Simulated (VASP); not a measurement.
# HfOs (Fm-3m) in VASP: a series of runs

HfOs is run at these levels: PBE; tasks: single point.

Program: VASP 6.6.1. These are calculated values, not measurements. Logs are shortened: lines on timing, memory, paths and dates and some standing lists are left out, and cuts for length are marked.

## 1. The cell of the first run

It takes space group Fm-3m (No. 225, cubic). Conventional cell: a = 5.081 Å, b = 5.081 Å, c = 5.081 Å, α = 90.00°, β = 90.00°, γ = 90.00°. Within 3.4 Å of Hf (site symmetry m-3m) lie 6 Os at 2.54 Å. Os (site symmetry m-3m) has 6 Hf at 2.54 Å within 3.4 Å.

The cell was generated, and may not be a known phase.

## 2. Single point, PBE

INCAR reads:

```
  PREC = Accurate
  ENCUT = 600
  EDIFF = 1E-6
  ISMEAR = 0
  SIGMA = 0.1
  LREAL = False
  LASPH = True
  NELM = 120
  ALGO = Normal
  ISIF = 2
  LWAVE = False
  LCHARG = True
  GGA = PE
  LELF = True
  LVHAR = True
  NBANDS = 16
  GGA_COMPAT = False
```

KPOINTS reads:

```
Automatic mesh
0
Gamma
  6 6 6
```

POSCAR reads:

```
HfOs
1.0
    0.0000000000      2.5406060500      2.5406060500
    2.5406060500      0.0000000000      2.5406060500
    2.5406060500      2.5406060500      0.0000000000
Hf Os
1 1
Direct
    0.5000000000      0.5000000000      0.5000000000
    0.0000000000      0.0000000000      0.0000000000
```

Potentials or basis: VASP PAW PBE potentials, release 64 (Hf_pv, Os).

Started as:

```bash
$ cat potpaw_PBE.64/Hf_pv/POTCAR potpaw_PBE.64/Os/POTCAR > POTCAR
$ mpirun -np 1 vasp_std > vasp.out
```

OUTCAR:

```text
PREC = Accurate
   ENCUT = 600
   EDIFF = 1E-6
   ISMEAR = 0
   LREAL = False
   LASPH = True
   NELM = 120
   ISIF = 2
   GGA = PE

 ion  position               nearest neighbor table
   1  0.500  0.500  0.500-   2 2.54   2 2.54   2 2.54   2 2.54   2 2.54   2 2.54
   2  0.000  0.000  0.000-   1 2.54   1 2.54   1 2.54   1 2.54   1 2.54   1 2.54

  LATTYP: Found a face centered cubic cell.
 ALAT       =     5.0812121000

  Lattice vectors:

 A1 = (   0.0000000000,   2.5406060500,   2.5406060500)
 A2 = (   2.5406060500,   0.0000000000,   2.5406060500)
 A3 = (   2.5406060500,   2.5406060500,   0.0000000000)

Analysis of symmetry for initial positions (statically):
=====================================================================
 Subroutine PRICEL returns:
 Original cell was already a primitive cell.

 Routine SETGRP: Setting up the symmetry group for a
 face centered cubic supercell.

 Subroutine GETGRP returns: Found 48 space group operations
 (whereof 48 operations were pure point group operations)
 out of a pool of 48 trial point group operations.

The static configuration has the point symmetry O_h .

Analysis of symmetry for dynamics (positions and initial velocities):
=====================================================================
 Subroutine PRICEL returns:
 Original cell was already a primitive cell.

 Routine SETGRP: Setting up the symmetry group for a
 face centered cubic supercell.

 Subroutine GETGRP returns: Found 48 space group operations
 (whereof 48 operations were pure point group operations)
 out of a pool of 48 trial point group operations.

The dynamic configuration has the point symmetry O_h .

 Subroutine INISYM returns: Found 48 space group operations
 (whereof 48 operations are pure point group operations),
 and found     1 'primitive' translations

----------------------------------------------------------------------------------------

                                     Primitive cell

  volume of cell :      32.7976

  direct lattice vectors                    reciprocal lattice vectors
     0.000000000  2.540606050  2.540606050    -0.196803436  0.196803436  0.196803436
     2.540606050  0.000000000  2.540606050     0.196803436 -0.196803436  0.196803436
     2.540606050  2.540606050  0.000000000     0.196803436  0.196803436 -0.196803436

  length of vectors
     3.592959533  3.592959533  3.592959533     0.340873550  0.340873550  0.340873550

  position of ions in fractional coordinates (direct lattice)
     0.500000000  0.500000000  0.500000000
[... 70 lines left out ...]
   LREAL  =      F    real-space projection
   EDIFFG = 0.1E-04   stopping-criterion for IOM
   NSW    =      0    number of steps for IOM
   IBRION =     -1    ionic relax: 0-MD 1-quasi-New 2-CG
   NFREE  =      0    steps in history (QN), initial steepest desc. (CG)
   ISIF   =      2    stress and relaxation
   ISYM   =      2    0-nonsym 1-usesym 2-fastsym
   POTIM  = 0.5000    time-step for ionic-motion
   TEBEG  =    0.0;   TEEND  =   0.0 temperature during run
   PSTRESS=    0.0 pullay stress
   NELECT =      18.0000    total number of electrons
   NUPDOWN=      -1.0000    fix difference up-down
   EMIN   =  10.00;   EMAX   =-10.00  energy-range for DOS
   EFERMI =   0.00;   METHOD = LEGACY
   ISMEAR =     0;   SIGMA  =   0.10  broadening in eV -4-tet -1-fermi 0-gaus
   EFERMI_NEDOS =   21; number of points for ismear=-14 and -15
   IALGO  =     38    algorithm
   IMIX   =      4    mixing-type and parameters
     AMIX     =   0.40;   BMIX     =  1.00
     AMIX_MAG =   1.60;   BMIX_MAG =  1.00
  volume/ion in A,a.u.               =      16.40       110.66
  Fermi-wavevector in a.u.,A,eV,Ry     =   1.340350  2.532895 24.443399  1.796539
  Thomas-Fermi vector in A             =   2.468670
   LORBIT       =      0    0 simple, 1 ext, 2 COOP (PROOUT), +10 PAW based schemes
   GGA     = PE    functional components
   LHFCALC =     F    Hartree Fock is set to
   AEXX    =    0.0000 exact exchange contribution
   IVDW    =     0    specifies the selected vdW correction
   LEPSILON=     F    determine dielectric tensor
   LRPA    =     F    only Hartree local field effects (RPA)
 non-spin polarized calculation
 Gauss-broadening in eV      SIGMA  =   0.10
  energy-cutoff  :      600.00
  volume of cell :       32.80
 maximum number of plane-waves:      1113
 NGX is ok and might be reduce to    30
   NGX = 15   NGY = 15   NGZ = 15

 number of electron      18.0000000 magnetization

 Free energy of the ion-electron system (eV)
  ---------------------------------------------------
  ext. energy  EPLUGINS =         0.00000000
  ---------------------------------------------------
  free energy    TOTEN  =       -19.82634254 eV

  energy without entropy =      -19.81388448  energy(sigma->0) =      -19.82011351

 E-fermi :   6.8468     XC(G=0): -12.7969

 val. band max:        6.5626868456   @ k =   0.5000   0.0000   0.0000
 cond. band min:       6.8599316385   @ k =   0.5000   0.1667   0.0000
 fundamental gap:      0.2972447929
 Fermi energy:         6.8467605299

 k-point     1 :       0.0000    0.0000    0.0000
  band No.  band energies     occupation
      1     -22.9154      2.00000
      2     -22.9154      2.00000
      3     -22.9154      2.00000
      4      -1.4978      2.00000
      5       2.5709      2.00000
      6       2.5709      2.00000
[... 281 lines left out ...]
      3     -23.0268      2.00000
      4       1.9452      2.00000
      5       3.0477      2.00000
      6       3.9433      2.00000
[... 8 lines left out ...]
     15      13.5522      0.00000
     16      17.8019      0.00000

------------------------ aborting loop because EDIFF is reached ----------------------------------------

  FORCE on cell =-STRESS in cart. coord.  units (eV):
  Direction    XX          YY          ZZ          XY          YZ          ZX
  --------------------------------------------------------------------------------------
  -------------------------------------------------------------------------------------
  Total        8.6266041      8.6266041      8.6266041     -0.0000000      0.0000000      0.0000000
  in kB      421.4135235    421.4135235    421.4135235     -0.0000000      0.0000000      0.0000000
  external PRESSURE =     421.4135235 kB  Pullay stress =       0.0000000 kB

 VOLUME and BASIS-vectors are now :
 -----------------------------------------------------------------------------
  energy-cutoff  :      600.00
  volume of cell :       32.80
      direct lattice vectors                 reciprocal lattice vectors
     0.000000000  2.540606050  2.540606050    -0.196803436  0.196803436  0.196803436
     2.540606050  0.000000000  2.540606050     0.196803436 -0.196803436  0.196803436
     2.540606050  2.540606050  0.000000000     0.196803436  0.196803436 -0.196803436

 POSITION                                       TOTAL-FORCE (eV/Angst)
 -----------------------------------------------------------------------------------
      2.54061      2.54061      2.54061         0.000000      0.000000     -0.000000
      0.00000      0.00000      0.00000        -0.000000     -0.000000      0.000000
 -----------------------------------------------------------------------------------
    total drift:                               -0.000000     -0.000000      0.000000

  FREE ENERGIE OF THE ION-ELECTRON SYSTEM (eV)
  ---------------------------------------------------
  free  energy   TOTEN  =       -19.8263425383 eV

  energy  without entropy=      -19.8138844818  energy(sigma->0) =      -19.82011351
```

stdout:

```text
POSCAR found type information on POSCAR HfOs
 POSCAR found :  2 types and       2 ions
 scaLAPACK will be used
 LDA part: xc-table for (Slater+PW92), standard interpolation
 POSCAR, INCAR and KPOINTS ok, starting setup
 FFT: planning ... GRIDC
 FFT: planning ... GRID_SOFT
 FFT: planning ... GRID
 WAVECAR not read
 entering main loop
```

Run time: 24 s. Hardware: 1 thread of Intel Xeon (Emerald Rapids), shared host; peak memory 0.17 GiB.

Results:

| Property | Result |
| --- | --- |
| Free energy | -19.8263 eV |
| Pressure | 42.1 GPa |
| Band gap on the k mesh | zero (bands 9 and 10 overlap by 0.02 eV) |

Caveat: the cell stands under pressure; spin-orbit coupling is left out, which moves the levels of the heavy elements.

## 3. Single point, PBE

This run uses another cell than the first one, of 19.66 Å³/atom.

INCAR reads:

```
PREC = Accurate
ENCUT = 600
EDIFF = 1E-6
ISMEAR = 0
SIGMA = 0.1
LREAL = False
LASPH = True
NELM = 120
ALGO = Normal
ISIF = 2
LWAVE = False
LCHARG = False
GGA = PE
NBANDS = 16
GGA_COMPAT = False
```

KPOINTS reads:

```
Automatic mesh
0
Gamma
  18 18 18
```

POSCAR reads:

```
HfOs
1.0
    0.0000000000      2.6988044996      2.6988044996
    2.6988044996      0.0000000000      2.6988044996
    2.6988044996      2.6988044996      0.0000000000
Hf Os
1 1
Direct
    0.5000000000      0.5000000000      0.5000000000
    0.0000000000      0.0000000000      0.0000000000
```

Potentials or basis: VASP PAW PBE potentials, release 64 (Hf_pv, Os).

Started as:

```bash
$ cat potpaw_PBE.64/Hf_pv/POTCAR potpaw_PBE.64/Os/POTCAR > POTCAR
$ mpirun -np 1 vasp_std > vasp.out
```

OUTCAR:

```text
PREC = Accurate
   ENCUT = 600
   EDIFF = 1E-6
   ISMEAR = 0
   LREAL = False
   LASPH = True
   NELM = 120
   ISIF = 2
   GGA = PE

 ion  position               nearest neighbor table
   1  0.500  0.500  0.500-   2 2.70   2 2.70   2 2.70   2 2.70   2 2.70   2 2.70
   2  0.000  0.000  0.000-   1 2.70   1 2.70   1 2.70   1 2.70   1 2.70   1 2.70

  LATTYP: Found a face centered cubic cell.
 ALAT       =     5.3976089992

  Lattice vectors:

 A1 = (   0.0000000000,   2.6988044996,   2.6988044996)
 A2 = (   2.6988044996,   0.0000000000,   2.6988044996)
 A3 = (   2.6988044996,   2.6988044996,   0.0000000000)

Analysis of symmetry for initial positions (statically):
=====================================================================
 Subroutine PRICEL returns:
 Original cell was already a primitive cell.

 Routine SETGRP: Setting up the symmetry group for a
 face centered cubic supercell.

 Subroutine GETGRP returns: Found 48 space group operations
 (whereof 48 operations were pure point group operations)
 out of a pool of 48 trial point group operations.

The static configuration has the point symmetry O_h .

Analysis of symmetry for dynamics (positions and initial velocities):
=====================================================================
 Subroutine PRICEL returns:
 Original cell was already a primitive cell.

 Routine SETGRP: Setting up the symmetry group for a
 face centered cubic supercell.

 Subroutine GETGRP returns: Found 48 space group operations
 (whereof 48 operations were pure point group operations)
 out of a pool of 48 trial point group operations.

The dynamic configuration has the point symmetry O_h .

 Subroutine INISYM returns: Found 48 space group operations
 (whereof 48 operations are pure point group operations),
 and found     1 'primitive' translations

----------------------------------------------------------------------------------------

                                     Primitive cell

  volume of cell :      39.3137

  direct lattice vectors                    reciprocal lattice vectors
     0.000000000  2.698804500  2.698804500    -0.185267217  0.185267217  0.185267217
     2.698804500  0.000000000  2.698804500     0.185267217 -0.185267217  0.185267217
     2.698804500  2.698804500  0.000000000     0.185267217  0.185267217 -0.185267217

  length of vectors
     3.816685926  3.816685926  3.816685926     0.320892234  0.320892234  0.320892234

  position of ions in fractional coordinates (direct lattice)
     0.500000000  0.500000000  0.500000000
     0.000000000  0.000000000  0.000000000

  ion indices of the primitive-cell ions
   primitive index   ion index
                 1           1
                 2           2

----------------------------------------------------------------------------------------

 KPOINTS: Automatic mesh

Automatic generation of k-mesh.
 Grid dimensions read from file:
 generate k-points for:   18   18   18

 Generating k-lattice:

  Cartesian coordinates                     Fractional coordinates (reciprocal lattice)
    -0.010292623  0.010292623  0.010292623     0.055555556  0.000000000  0.000000000
     0.010292623 -0.010292623  0.010292623     0.000000000  0.055555556  0.000000000
     0.010292623  0.010292623 -0.010292623     0.000000000  0.000000000  0.055555556

  Length of vectors
     0.017827346  0.017827346  0.017827346

  Shift w.r.t. Gamma in fractional coordinates (k-lattice)
     0.000000000  0.000000000  0.000000000

 Subroutine IBZKPT returns following result:
 ===========================================

 Found    195 irreducible k-points:

 Following reciprocal coordinates:
            Coordinates               Weight
  0.000000  0.000000  0.000000      1.000000
  0.055556  0.000000  0.000000      8.000000
  0.111111  0.000000  0.000000      8.000000
  0.166667  0.000000  0.000000      8.000000
  0.222222  0.000000  0.000000      8.000000
  0.277778  0.000000  0.000000      8.000000
[... 16 lines left out ...]
 -0.277778  0.055556  0.000000     24.000000
 -0.222222  0.055556  0.000000     24.000000
 [... further k-points ...]
   k-points           NKPTS =    195   k-points in BZ     NKDIM =    195   number of bands    NBANDS=     16
   number of dos      NEDOS =    301   number of ions     NIONS =      2
   total plane-waves  NPLWV =  27000
   dimension x,y,z NGX =    30 NGY =   30 NGZ =   30
   dimension x,y,z NGXF=    60 NGYF=   60 NGZF=   60
   ions per type =               1   1
   NGX,Y,Z   is equivalent  to a cutoff of  13.07, 13.07, 13.07 a.u.
   NGXF,Y,Z  is equivalent  to a cutoff of  26.13, 26.13, 26.13 a.u.
 SYSTEM =  unknown system
   PREC   = accura    normal or accurate (medium, high low for compatibility)
   ISTART =      0    job   : 0-new  1-cont  2-samecut
   ICHARG =      2    charge: 1-file 2-atom 10-const
   ISPIN  =      1    spin polarized calculation?
   LNONCOLLINEAR =      F non collinear calculations
   LSORBIT =      F    spin-orbit coupling
   LASPH  =      T    aspherical Exc in radial PAW
   ENCUT  =  600.0 eV  44.10 Ry    6.64 a.u.   7.62  7.62  7.62*2*pi/ulx,y,z
   NELM   =    120;   NELMIN=  2; NELMDL= -5     # of ELM steps
   EDIFF  = 0.1E-05   stopping-criterion for ELM
   LREAL  =      F    real-space projection
   EDIFFG = 0.1E-04   stopping-criterion for IOM
   NSW    =      0    number of steps for IOM
   IBRION =     -1    ionic relax: 0-MD 1-quasi-New 2-CG
   NFREE  =      0    steps in history (QN), initial steepest desc. (CG)
   ISIF   =      2    stress and relaxation
   ISYM   =      2    0-nonsym 1-usesym 2-fastsym
   POTIM  = 0.5000    time-step for ionic-motion
   TEBEG  =    0.0;   TEEND  =   0.0 temperature during run
   PSTRESS=    0.0 pullay stress
   NELECT =      18.0000    total number of electrons
   NUPDOWN=      -1.0000    fix difference up-down
   EMIN   =  10.00;   EMAX   =-10.00  energy-range for DOS
   EFERMI =   0.00;   METHOD = LEGACY
   ISMEAR =     0;   SIGMA  =   0.10  broadening in eV -4-tet -1-fermi 0-gaus
   EFERMI_NEDOS =   21; number of points for ismear=-14 and -15
   IALGO  =     38    algorithm
   IMIX   =      4    mixing-type and parameters
     AMIX     =   0.40;   BMIX     =  1.00
     AMIX_MAG =   1.60;   BMIX_MAG =  1.00
  volume/ion in A,a.u.               =      19.66       132.65
  Fermi-wavevector in a.u.,A,eV,Ry     =   1.261782  2.384422 21.661743  1.592093
  Thomas-Fermi vector in A             =   2.395223
   LORBIT       =      0    0 simple, 1 ext, 2 COOP (PROOUT), +10 PAW based schemes
   GGA     = PE    functional components
   LHFCALC =     F    Hartree Fock is set to
   AEXX    =    0.0000 exact exchange contribution
   IVDW    =     0    specifies the selected vdW correction
   LEPSILON=     F    determine dielectric tensor
   LRPA    =     F    only Hartree local field effects (RPA)
 non-spin polarized calculation
 Gauss-broadening in eV      SIGMA  =   0.10
  energy-cutoff  :      600.00
  volume of cell :       39.31
 maximum number of plane-waves:      1363
   NGX = 15   NGY = 15   NGZ = 15

 number of electron      18.0000000 magnetization

 Free energy of the ion-electron system (eV)
  ---------------------------------------------------
  ext. energy  EPLUGINS =         0.00000000
  ---------------------------------------------------
  free energy    TOTEN  =       -20.56578168 eV

  energy without entropy =      -20.55475374  energy(sigma->0) =      -20.56026771

 E-fermi :   5.0786     XC(G=0): -11.8622

 val. band max:        5.0763058196   @ k =   0.5000   0.3889   0.0000
 cond. band min:       5.0788088808   @ k =   0.3889   0.2778   0.0000
 fundamental gap:      0.0025030612
 Fermi energy:         5.0786413770

 k-point     1 :       0.0000    0.0000    0.0000
  band No.  band energies     occupation
      1     -25.0617      2.00000
      2     -25.0617      2.00000
      3     -25.0617      2.00000
      4      -2.3760      2.00000
      5       1.7839      2.00000
      6       1.7839      2.00000
[... 8 lines left out ...]
     15      13.2332      0.00000
     16      16.1337      0.00000
[... 419 lines left out ...]
 k-point    24 :      -0.2222    0.0556    0.0000
  band No.  band energies     occupation
      1     -25.1340      2.00000
      2     -25.0862      2.00000
      3     -25.0829      2.00000
      4      -1.0353      2.00000
      5       2.1142      2.00000
      6       2.4446      2.00000
[... 8 lines left out ...]
     15      12.8312      0.00000
     16      15.4284      0.00000

 [... further k-points ...]

------------------------ aborting loop because EDIFF is reached ----------------------------------------

  FORCE on cell =-STRESS in cart. coord.  units (eV):
  Direction    XX          YY          ZZ          XY          YZ          ZX
  --------------------------------------------------------------------------------------
  -------------------------------------------------------------------------------------
  Total       -0.1532178     -0.1532178     -0.1532178      0.0000000      0.0000000     -0.0000000
  in kB       -6.2441819     -6.2441819     -6.2441819      0.0000000      0.0000000     -0.0000000
  external PRESSURE =      -6.2441819 kB  Pullay stress =       0.0000000 kB

 VOLUME and BASIS-vectors are now :
 -----------------------------------------------------------------------------
  energy-cutoff  :      600.00
  volume of cell :       39.31
      direct lattice vectors                 reciprocal lattice vectors
     0.000000000  2.698804500  2.698804500    -0.185267217  0.185267217  0.185267217
     2.698804500  0.000000000  2.698804500     0.185267217 -0.185267217  0.185267217
     2.698804500  2.698804500  0.000000000     0.185267217  0.185267217 -0.185267217

 POSITION                                       TOTAL-FORCE (eV/Angst)
 -----------------------------------------------------------------------------------
      2.69880      2.69880      2.69880         0.000000      0.000000     -0.000000
      0.00000      0.00000      0.00000        -0.000000     -0.000000      0.000000
 -----------------------------------------------------------------------------------
    total drift:                               -0.000000      0.000000      0.000000

  FREE ENERGIE OF THE ION-ELECTRON SYSTEM (eV)
  ---------------------------------------------------
  free  energy   TOTEN  =       -20.5657816800 eV

  energy  without entropy=      -20.5547537396  energy(sigma->0) =      -20.56026771
```

stdout:

```text
POSCAR found type information on POSCAR HfOs
 POSCAR found :  2 types and       2 ions
 scaLAPACK will be used
 LDA part: xc-table for (Slater+PW92), standard interpolation
 POSCAR, INCAR and KPOINTS ok, starting setup
 FFT: planning ... GRIDC
 FFT: planning ... GRID_SOFT
 FFT: planning ... GRID
 WAVECAR not read
 entering main loop
```

Run time: 4.3 min. Hardware: 1 thread of Intel Xeon 8481C, shared host; peak memory 0.31 GiB.

What came out:

```
Free energy            : -20.5658 eV
Pressure               : -0.6 GPa
Band gap on the k mesh : zero (bands 9 and 10 overlap by 0.27 eV)
```

Caveat: spin-orbit coupling is left out, which moves the levels of the heavy elements.

The gap in the log of VASP goes by the Fermi energy; the results here count the filled bands.